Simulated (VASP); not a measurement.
# C: G0W0 on PBE, by tags set

C, Fd-3m (no. 227), 2 atoms in the cell. PBE, GW; PAW potentials C_GW (PBE set).

| Tags set | Quasiparticle gap on the mesh (eV) | Gap of the starting point on the mesh (eV) | Quasiparticle gap at the zone centre (eV) | Starting gap at the zone centre (eV) | Correction of the gap between the band edges on the mesh (eV) | Time (s) |
|---|---|---|---|---|---|---|
| default | 5.82 | 4.43 | 7.29 | 5.58 | 1.39 | 4.2 |
| -1 | 5.82 | 4.43 | 7.29 | 5.58 | 1.39 | 4.1 |

Limits: the gaps are those between levels on the mesh, so a band edge that lies off it isn't seen.

## Input of the first row

INCAR.step1:
```
SYSTEM = C
PREC = Accurate ; ENCUT = 500
ISMEAR = 0 ; SIGMA = 0.05
LASPH = .True. ; LREAL = .False.
GGA = PE ; ALGO = Normal
EDIFF = 1E-8 ; NELM = 150
LWAVE = .True. ; LCHARG = .False.
KPAR = 4
```

INCAR.step2, as INCAR.step1 but for:
```
- ALGO = Normal
- NELM = 150
+ ALGO = Exact
+ NELM = 1
+ ISTART = 1
+ NBANDS = 76
+ LOPTICS = .True.
```

INCAR.step3:
```
SYSTEM = C
PREC = Accurate ; ENCUT = 500
ISMEAR = 0 ; SIGMA = 0.05
LASPH = .True. ; LREAL = .False.
GGA = PE ; ALGO = EVGW0
NBANDS = 76 ; NBANDSGW = 8
ENCUTGW = 200 ; NOMEGA = 96
PRECFOCK = Fast ; ISTART = 1
LWAVE = .False. ; LCHARG = .False.
NELMGW = 1 ; OMEGAMAX = 20
KPAR = 4
```

KPOINTS:
```
k-points
0
Gamma
  4 4 4
```

POSCAR:
```
C
1.0
    0.0000000000      1.7833700000      1.7833700000
    1.7833700000      0.0000000000      1.7833700000
    1.7833700000      1.7833700000      0.0000000000
C
2
Direct
    0.7500000000      0.7500000000      0.7500000000
    0.5000000000      0.5000000000      0.5000000000
```

Commands (each step's output is kept before the next begins):
```
cat potpaw_PBE.64/C_GW/POTCAR > POTCAR
cp INCAR.step1 INCAR
mpirun -np 4 vasp_std > vasp.out
cp INCAR.step2 INCAR
mpirun -np 4 vasp_std > vasp.out
cp INCAR.step3 INCAR
mpirun -np 4 vasp_std > vasp.out
```

Changes of the last row against the first:
```
(step 3)
+ NCSHMEM = -1
```

VASP 6.6.1 took 4.2 s on 4 cores (Intel Xeon 6975P-C (Granite Rapids)), a shared host.
